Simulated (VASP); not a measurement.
# Cs2HfF6 (P-3m1) in VASP: notebook

Runs on Cs2HfF6. Level: r2SCAN. Tasks: single point.

Program: VASP 6.6.1. These are calculated values, not measurements. Logs are shortened: lines on timing, memory, paths and dates and some standing lists are left out, and cuts for length are marked.

**1. The cell of the first run**

Symmetry: P-3m1, No. 164, trigonal system. The conventional cell has a = 6.384 Å, b = 6.384 Å, c = 4.976 Å, α = 90.00°, β = 90.00°, γ = 120.00°. Within 4.2 Å of Cs (site symmetry 3m) lie 12 F at 3.09 to 3.32 Å and 3 Hf at 3.99 Å and 3 Cs at 4.15 Å. Within 2.7 Å of Hf (site symmetry -3m) lie 6 F at 2.01 Å. Within 2.9 Å of F (site symmetry m) lie 1 Hf at 2.01 Å and 4 F at 2.77 to 2.90 Å.

**2. Single point, r2SCAN**

Contents of POSCAR:

```
Cs2HfF6
1.0
    6.3836161804      0.0000000000      0.0000000000
   -3.1918080902      5.5283737803      0.0000000000
    0.0000000000      0.0000000000      4.9758150080
Cs Hf F
2 1 6
Direct
    0.3333333333      0.6666666667      0.6926215781
    0.6666666667      0.3333333333      0.3073784219
    0.0000000000      0.0000000000      0.0000000000
    0.1514127301      0.8485872699      0.2223420345
    0.1514127301      0.3028254603      0.2223420345
    0.6971745397      0.8485872699      0.2223420345
    0.8485872699      0.1514127301      0.7776579655
    0.3028254603      0.1514127301      0.7776579655
    0.8485872699      0.6971745397      0.7776579655
```

Contents of INCAR.step1:

```
SYSTEM = Cs2HfF6
ALGO = Normal
EDIFF = 1E-4
ENCUT = 520
GGA = PE
ISMEAR = 0
LASPH = .TRUE.
LCHARG = .FALSE.
LREAL = .FALSE.
LWAVE = .TRUE.
NBANDS = 45
NELM = 80
PREC = Accurate
SIGMA = 0.1
```

Contents of INCAR.step2:

```
SYSTEM = Cs2HfF6
ALGO = Normal
EDIFF = 1E-7
ENCUT = 520
ISIF = 2
ISMEAR = 0
ISTART = 1
LASPH = .TRUE.
LCHARG = .TRUE.
LELF = .TRUE.
LMIXTAU = .TRUE.
LREAL = .FALSE.
LVHAR = .TRUE.
LWAVE = .FALSE.
METAGGA = R2SCAN
NBANDS = 45
NELM = 80
PREC = Accurate
SIGMA = 0.1
```

Contents of KPOINTS:

```
k-points
0
G
  3 3 4
  0 0 0
```

Potentials or basis: VASP PAW PBE potentials, release 64 (Cs_sv, Hf_pv, F).

Launch:

```
cat potpaw_PBE.64/Cs_sv/POTCAR potpaw_PBE.64/Hf_pv/POTCAR potpaw_PBE.64/F/POTCAR > POTCAR
cp INCAR.step1 INCAR
mpirun -np 1 vasp_std > vasp.out
cp INCAR.step2 INCAR
mpirun -np 1 vasp_std > vasp.out
```

OUTCAR:

```text
SYSTEM = Cs2HfF6
   EDIFF = 1E-7
   ENCUT = 520
   ISIF = 2
   ISMEAR = 0
   ISTART = 1
   LASPH = .TRUE.
   LREAL = .FALSE.
   METAGGA = R2SCAN
   NELM = 80
   PREC = Accurate

 ion  position               nearest neighbor table
   1  0.333  0.667  0.693-
   2  0.667  0.333  0.307-
   3  0.000  0.000  0.000-   4 2.01   7 2.01   6 2.01   8 2.01   5 2.01   9 2.01
   4  0.151  0.849  0.222-   3 2.01
   5  0.151  0.303  0.222-   3 2.01
   6  0.697  0.849  0.222-   3 2.01
   7  0.849  0.151  0.778-   3 2.01
   8  0.303  0.151  0.778-   3 2.01
   9  0.849  0.697  0.778-   3 2.01

  LATTYP: Found a hexagonal cell.
 ALAT       =     6.3836161804
 C/A-ratio  =     0.7794665073

  Lattice vectors:

 A1 = (   6.3836161804,   0.0000000000,   0.0000000000)
 A2 = (  -3.1918080902,   5.5283737803,   0.0000000000)
 A3 = (   0.0000000000,   0.0000000000,   4.9758150080)

Analysis of symmetry for initial positions (statically):
=====================================================================
 Subroutine PRICEL returns:
 Original cell was already a primitive cell.

 Routine SETGRP: Setting up the symmetry group for a
 hexagonal supercell.

 Subroutine GETGRP returns: Found 12 space group operations
 (whereof 12 operations were pure point group operations)
 out of a pool of 24 trial point group operations.

The static configuration has the point symmetry D_3d.

Analysis of symmetry for dynamics (positions and initial velocities):
=====================================================================
 Subroutine PRICEL returns:
 Original cell was already a primitive cell.

 Routine SETGRP: Setting up the symmetry group for a
 hexagonal supercell.

 Subroutine GETGRP returns: Found 12 space group operations
 (whereof 12 operations were pure point group operations)
 out of a pool of 24 trial point group operations.

The dynamic configuration has the point symmetry D_3d.

 Subroutine INISYM returns: Found 12 space group operations
 (whereof 12 operations are pure point group operations),
 and found     1 'primitive' translations

----------------------------------------------------------------------------------------

                                     Primitive cell

  volume of cell :     175.6016

  direct lattice vectors                    reciprocal lattice vectors
     6.383616180  0.000000000  0.000000000     0.156651022  0.090442510  0.000000000
    -3.191808090  5.528373780  0.000000000     0.000000000  0.180885020  0.000000000
     0.000000000  0.000000000  4.975815008     0.000000000  0.000000000  0.200972102

  length of vectors
     6.383616180  6.383616180  4.975815008     0.180885020  0.180885020  0.200972102

  position of ions in fractional coordinates (direct lattice)
     0.333333333  0.666666667  0.692621578
     0.666666667  0.333333333  0.307378422
     0.000000000  0.000000000  0.000000000
     0.151412730  0.848587270  0.222342035
     0.151412730  0.302825460  0.222342035
     0.697174540  0.848587270  0.222342035
     0.848587270  0.151412730  0.777657965
     0.302825460  0.151412730  0.777657965
     0.848587270  0.697174540  0.777657965

  ion indices of the primitive-cell ions
   primitive index   ion index
                 1           1
                 2           2
                 3           3
                 4           4
                 5           5
                 6           6
                 7           7
                 8           8
                 9           9

----------------------------------------------------------------------------------------

 KPOINTS: k-points

Automatic generation of k-mesh.
 Grid dimensions read from file:
 generate k-points for:    3    3    4

 Generating k-lattice:

  Cartesian coordinates                     Fractional coordinates (reciprocal lattice)
     0.052217007  0.030147503  0.000000000     0.333333333 -0.000000000  0.000000000
     0.000000000  0.060295007  0.000000000     0.000000000  0.333333333  0.000000000
     0.000000000  0.000000000  0.050243025     0.000000000  0.000000000  0.250000000

  Length of vectors
     0.060295007  0.060295007  0.050243025

  Shift w.r.t. Gamma in fractional coordinates (k-lattice)
     0.000000000  0.000000000  0.000000000

 Subroutine IBZKPT returns following result:
 ===========================================

 Found     10 irreducible k-points:

 Following reciprocal coordinates:
            Coordinates               Weight
  0.000000  0.000000  0.000000      1.000000
  0.333333 -0.000000  0.000000      6.000000
  0.333333  0.333333  0.000000      2.000000
  0.000000  0.000000  0.250000      2.000000
  0.333333 -0.000000  0.250000      6.000000
  0.000000  0.333333  0.250000      6.000000
  0.333333  0.333333  0.250000      4.000000
  0.000000  0.000000  0.500000      1.000000
  0.333333 -0.000000  0.500000      6.000000
  0.333333  0.333333  0.500000      2.000000
[... 30 lines left out ...]
   NUPDOWN=      -1.0000    fix difference up-down
   EMIN   =  10.00;   EMAX   =-10.00  energy-range for DOS
   EFERMI =   0.00;   METHOD = LEGACY
   ISMEAR =     0;   SIGMA  =   0.10  broadening in eV -4-tet -1-fermi 0-gaus
   EFERMI_NEDOS =   21; number of points for ismear=-14 and -15
   IALGO  =     38    algorithm
   IMIX   =      4    mixing-type and parameters
     AMIX     =   0.40;   BMIX     =  1.00
     AMIX_MAG =   1.60;   BMIX_MAG =  1.00
  volume/ion in A,a.u.               =      19.51       131.67
  Fermi-wavevector in a.u.,A,eV,Ry     =   1.204846  2.276828 19.750936  1.451653
  Thomas-Fermi vector in A             =   2.340559
   LORBIT       =      0    0 simple, 1 ext, 2 COOP (PROOUT), +10 PAW based schemes
   METAGGA = R2SCAN    functional components
   LHFCALC =     F    Hartree Fock is set to
   AEXX    =    0.0000 exact exchange contribution
   IVDW    =     0    specifies the selected vdW correction
   LEPSILON=     F    determine dielectric tensor
   LRPA    =     F    only Hartree local field effects (RPA)
 non-spin polarized calculation
 Gauss-broadening in eV      SIGMA  =   0.10
  energy-cutoff  :      520.00
  volume of cell :      175.60
 maximum number of plane-waves:      4782
 NGX is ok and might be reduce to    48
   NGX = 23   NGY = 23   NGZ = 19

 number of electron      69.9999996 magnetization

 Free energy of the ion-electron system (eV)
  ---------------------------------------------------
  ext. energy  EPLUGINS =         0.00000000
  ---------------------------------------------------
  free energy    TOTEN  =      -147.51026570 eV

  energy without entropy =     -147.51026570  energy(sigma->0) =     -147.51026570

 E-fermi :  -2.6210     XC(G=0):  -9.2853

 val. band max:       -3.1948199172   @ k =   0.0000   0.0000   0.2500
 cond. band min:       5.0363673055   @ k =   0.0000   0.0000   0.0000
 fundamental gap:      8.2311872227
 Fermi energy:        -2.6210214320

 k-point     1 :       0.0000    0.0000    0.0000
  band No.  band energies     occupation
      1     -31.7116      2.00000
      2     -31.7116      2.00000
      3     -31.6838      2.00000
      4     -24.0630      2.00000
      5     -23.8136      2.00000
      6     -23.8136      2.00000
[... 37 lines left out ...]
     44       8.0522      0.00000
     45       8.2263      0.00000

 k-point     2 :       0.3333   -0.0000    0.0000
  band No.  band energies     occupation
      1     -31.7120      2.00000
      2     -31.7117      2.00000
      3     -31.6837      2.00000
      4     -24.0316      2.00000
      5     -23.8269      2.00000
      6     -23.8123      2.00000
[... 37 lines left out ...]
     44       8.2245      0.00000
     45       8.3807      0.00000

 k-point     3 :       0.3333    0.3333    0.0000
  band No.  band energies     occupation
      1     -31.7119      2.00000
      2     -31.7119      2.00000
      3     -31.6836      2.00000
      4     -24.0149      2.00000
      5     -23.8233      2.00000
      6     -23.8233      2.00000
[... 325 lines left out ...]
     44       8.2981      0.00000
     45       9.0432      0.00000

 k-point    10 :       0.3333    0.3333    0.5000
  band No.  band energies     occupation
      1     -31.7110      2.00000
      2     -31.7110      2.00000
      3     -31.6870      2.00000
      4     -23.9543      2.00000
      5     -23.8534      2.00000
      6     -23.8534      2.00000
[... 37 lines left out ...]
     44       8.4085      0.00000
     45       8.4085      0.00000

------------------------ aborting loop because EDIFF is reached ----------------------------------------

  FORCE on cell =-STRESS in cart. coord.  units (eV):
  Direction    XX          YY          ZZ          XY          YZ          ZX
  --------------------------------------------------------------------------------------
  -------------------------------------------------------------------------------------
  Total       -1.1272553     -1.1272553     -0.9140934     -0.0000000      0.0000000      0.0000000
  in kB      -10.2850039    -10.2850039     -8.3401289     -0.0000000      0.0000000      0.0000000
  external PRESSURE =      -9.6367122 kB  Pullay stress =       0.0000000 kB

 VOLUME and BASIS-vectors are now :
 -----------------------------------------------------------------------------
  energy-cutoff  :      520.00
  volume of cell :      175.60
      direct lattice vectors                 reciprocal lattice vectors
     6.383616180  0.000000000  0.000000000     0.156651022  0.090442510  0.000000000
    -3.191808090  5.528373780  0.000000000     0.000000000  0.180885020  0.000000000
     0.000000000  0.000000000  4.975815008     0.000000000  0.000000000  0.200972102

 POSITION                                       TOTAL-FORCE (eV/Angst)
 -----------------------------------------------------------------------------------
     -0.00000      3.68558      3.44636        -0.000000     -0.000000      0.034360
      3.19181      1.84279      1.52946        -0.000000     -0.000000     -0.034360
      0.00000      0.00000      0.00000        -0.000000      0.000000     -0.000000
     -1.74197      4.69131      1.10633        -0.167872      0.096921     -0.122802
     -0.00000      1.67413      1.10633        -0.000000     -0.193842     -0.122802
      1.74197      4.69131      1.10633         0.167872      0.096921     -0.122802
      4.93378      0.83707      3.86948         0.167872     -0.096921      0.122802
      1.44984      0.83707      3.86948        -0.167872     -0.096921      0.122802
      3.19181      3.85424      3.86948        -0.000000      0.193842      0.122802
 -----------------------------------------------------------------------------------
    total drift:                                0.000000      0.000000     -0.000000

  FREE ENERGIE OF THE ION-ELECTRON SYSTEM (eV)
  ---------------------------------------------------
  free  energy   TOTEN  =      -147.5102656963 eV

  energy  without entropy=     -147.5102656963  energy(sigma->0) =     -147.51026570
```

Wall time 3.1 min (1 thread of Intel Xeon 6975P-C (Granite Rapids), shared host); peak memory 0.36 GiB.

Results:

```
Free energy            : -147.5103 eV
Pressure               : -1.0 GPa
Largest force          : 0.229 eV/Å
Band gap on the k mesh : 8.23 eV (least direct gap 8.24 eV)
```

Forces in eV/Å, atoms in the order of the input:
```
Cs   0.000  0.000  0.034
Cs   0.000  0.000 -0.034
Hf   0.000  0.000  0.000
F   -0.168  0.097 -0.123
F    0.000 -0.194 -0.123
F    0.168  0.097 -0.123
F    0.168 -0.097  0.123
F   -0.168 -0.097  0.123
F    0.000  0.194  0.123
```

Caveat: the PAW data sets were made with another functional, which shifts forces and pressure a little; spin-orbit coupling is left out, which moves the levels of the heavy elements.

**3. Single point, r2SCAN**

This run uses another cell than the first one, of 19.65 Å³/atom.

Contents of POSCAR:

```
Cs2HfF6
1.0
    6.3899989910      0.0000000000      0.0000000000
   -3.1949994955      5.5339014564      0.0000000000
    0.0000000000      0.0000000000      5.0000000000
Cs Hf F
2 1 6
Direct
    0.3333333333      0.6666666667      0.6920000000
    0.6666666667      0.3333333333      0.3080000000
    0.0000000000      0.0000000000      0.0000000000
    0.1600000000      0.8400000000      0.1980000000
    0.1600000000      0.3200000000      0.1980000000
    0.6800000000      0.8400000000      0.1980000000
    0.8400000000      0.1600000000      0.8020000000
    0.3200000000      0.1600000000      0.8020000000
    0.8400000000      0.6800000000      0.8020000000
```

Contents of INCAR.step1:

```
SYSTEM = Cs2HfF6
PREC = Accurate
ENCUT = 520
ISMEAR = 0
SIGMA = 0.1
LREAL = .False.
LASPH = .True.
NELM = 100
NBANDS = 45
GGA = PE
ALGO = Normal
EDIFF = 1E-4
LWAVE = .True.
LCHARG = .False.
```

Contents of INCAR.step2:

```
SYSTEM = Cs2HfF6
PREC = Accurate
ENCUT = 520
EDIFF = 1E-6
ISMEAR = 0
SIGMA = 0.1
LREAL = .False.
LASPH = .True.
NELM = 100
ALGO = Normal
ISIF = 2
LWAVE = .False.
LCHARG = .False.
METAGGA = R2SCAN
LMIXTAU = .True.
NBANDS = 45
ISTART = 1
```

Contents of KPOINTS:

```
regular mesh
0
Gamma
  3 3 4
  0 0 0
```

Potentials or basis: VASP PAW PBE potentials, release 64 (Cs_sv, Hf_pv, F).

Launch:

```
cat potpaw_PBE.64/Cs_sv/POTCAR potpaw_PBE.64/Hf_pv/POTCAR potpaw_PBE.64/F/POTCAR > POTCAR
cp INCAR.step1 INCAR
mpirun -np 1 vasp_std > vasp.out
cp INCAR.step2 INCAR
mpirun -np 1 vasp_std > vasp.out
```

It took 2.7 min on 1 thread of Intel Xeon 6975P-C (Granite Rapids), shared host; peak memory 0.36 GiB.

It converged, with:

```
Free energy            : -147.1789 eV
Pressure               : -2.2 GPa
Largest force          : 0.847 eV/Å
Band gap on the k mesh : 7.25 eV
```

Forces on the atoms (eV/Å):
```
Cs   0.000  0.000  0.028
Cs   0.000  0.000 -0.028
Hf   0.000  0.000  0.000
F   -0.706  0.407  0.230
F    0.000 -0.815  0.230
F    0.706  0.407  0.230
F    0.706 -0.407 -0.230
F   -0.706 -0.407 -0.230
F    0.000  0.815 -0.230
```

Stress tensor (GPa, compression positive):
```
-3.43  0.00  0.00
 0.00 -3.43  0.00
 0.00  0.00  0.19
```

Levels at points of the mesh, in eV from the valence-band top:
```
           k point  band 32  band 33  band 34  band 35  band 36  band 37  band 38  band 39
(0.00, 0.00, 0.00)    -0.06    -0.04    -0.04     0.00     7.25     8.09     8.09     8.82
(0.00, 0.00, 0.50)    -0.16    -0.10    -0.10    -0.07     7.87     8.19     8.19     9.75
```

Caveat: the PAW data sets were made with another functional, which shifts forces and pressure a little; spin-orbit coupling is left out, which moves the levels of the heavy elements.

**4. Single point, r2SCAN**

Contents of POSCAR:

```
Cs2HfF6
1.0
    6.3827414563      0.0000000000      0.0000000000
   -3.1913707281      5.5276162469      0.0000000000
    0.0000000000      0.0000000000      4.9825745179
Cs Hf F
2 1 6
Direct
    0.3333333333      0.6666666667      0.6969784945
    0.6666666667      0.3333333333      0.3030215055
    0.0000000000      0.0000000000      0.0000000000
    0.1513520137      0.8486479863      0.2221202796
    0.1513520137      0.3027040274      0.2221202796
    0.6972959726      0.8486479863      0.2221202796
    0.8486479863      0.1513520137      0.7778797204
    0.3027040274      0.1513520137      0.7778797204
    0.8486479863      0.6972959726      0.7778797204
```

Contents of INCAR.step1:

```
PREC = Accurate ; ENCUT = 520
ISMEAR = 0 ; SIGMA = 0.02
LREAL = F ; LASPH = T
NELM = 80 ; NBANDS = 45
GGA = PE ; ALGO = Normal
EDIFF = 1E-4 ; LWAVE = T
LCHARG = F
```

Contents of INCAR.step2:

```
PREC = Accurate ; ENCUT = 520
EDIFF = 1E-6 ; ISMEAR = 0
SIGMA = 0.02 ; LREAL = F
LASPH = T ; NELM = 80
ALGO = Normal ; ISIF = 2
LWAVE = F ; LCHARG = F
METAGGA = R2SCAN ; LMIXTAU = T
NBANDS = 45 ; ISTART = 1
```

Contents of KPOINTS:

```
Automatic mesh
0
Gamma
  6 6 6
```

Launch:

```
cat potpaw_PBE.64/Cs_sv/POTCAR potpaw_PBE.64/Hf_pv/POTCAR potpaw_PBE.64/F/POTCAR > POTCAR
cp INCAR.step1 INCAR
mpirun -np 1 vasp_std > vasp.out
cp INCAR.step2 INCAR
mpirun -np 1 vasp_std > vasp.out
```

Run time: 7.5 min. Hardware: 1 thread of Intel Xeon 6975P-C (Granite Rapids), shared host; peak memory 0.47 GiB.

It converged, with:

```yaml
Free_energy: -147.5118 eV
Pressure: -1.0 GPa
Largest_force: 0.212 eV/Å
Band_gap_on_the_k_mesh: 8.25 eV (least direct gap 8.25 eV)
```

Forces in eV/Å, atoms in the order of the input:
```
Cs   0.000  0.000 -0.003
Cs   0.000  0.000  0.003
Hf   0.000  0.000  0.000
F   -0.155  0.089 -0.115
F    0.000 -0.179 -0.115
F    0.155  0.089 -0.115
F    0.155 -0.089  0.115
F   -0.155 -0.089  0.115
F    0.000  0.179  0.115
```

Stress tensor (GPa, compression positive):
```
-0.99  0.00  0.00
 0.00 -0.99  0.00
 0.00  0.00 -0.91
```

Levels at points of the mesh, in eV from the valence-band top:
| k point | band 31 | band 32 | band 33 | band 34 | band 35 | band 36 | band 37 | band 38 | band 39 | band 40 |
| --- | --- | --- | --- | --- | --- | --- | --- | --- | --- | --- |
| (0.00, 0.00, 0.00) | -0.21 | -0.04 | -0.03 | -0.01 | -0.01 | 8.25 | 8.42 | 8.42 | 8.70 | 10.26 |
| (0.50, 0.00, 0.00) | -0.22 | -0.15 | -0.10 | -0.10 | -0.06 | 8.49 | 8.64 | 8.68 | 10.05 | 10.09 |
| (0.00, 0.00, 0.50) | -0.23 | -0.23 | -0.14 | -0.03 | -0.03 | 8.59 | 8.59 | 8.65 | 9.99 | 9.99 |
| (0.50, 0.00, 0.50) | -0.28 | -0.22 | -0.19 | -0.12 | -0.02 | 8.58 | 8.60 | 8.72 | 10.16 | 10.57 |

Caveat: the PAW data sets were made with another functional, which shifts forces and pressure a little; spin-orbit coupling is left out, which moves the levels of the heavy elements.

**5. Overview**

```tsv
cell	k mesh	smearing	gap on the mesh (eV)	pressure (GPa)	largest force (eV/Å)
a = 6.384, b = 6.384, c = 4.976 Å, angles 90.0, 90.0, 120.0°, 9 atoms, atomic positions A	3 × 3 × 4	gaussian 0.1 eV	8.23	-1.0	0.23
a = 6.390, b = 6.390, c = 5.000 Å, angles 90.0, 90.0, 120.0°, 9 atoms, atomic positions B	3 × 3 × 4	gaussian 0.1 eV	7.25	-2.2	0.85
a = 6.383, b = 6.383, c = 4.983 Å, angles 90.0, 90.0, 120.0°, 9 atoms, atomic positions C	6 × 6 × 6	gaussian 0.02 eV	8.25	-1.0	0.21
```

Alike in all rows: task single point; level r2SCAN; potentials or basis VASP PAW PBE potentials, release 64 (Cs_sv, Hf_pv, F); no spin polarisation; cutoff (eV) 520.

Caveats: the PAW data sets were made with another functional, which shifts forces and pressure a little; spin-orbit coupling is left out, which moves the levels of the heavy elements.

Total energies depend on the potentials used, so only differences within one code and one set of settings carry meaning.
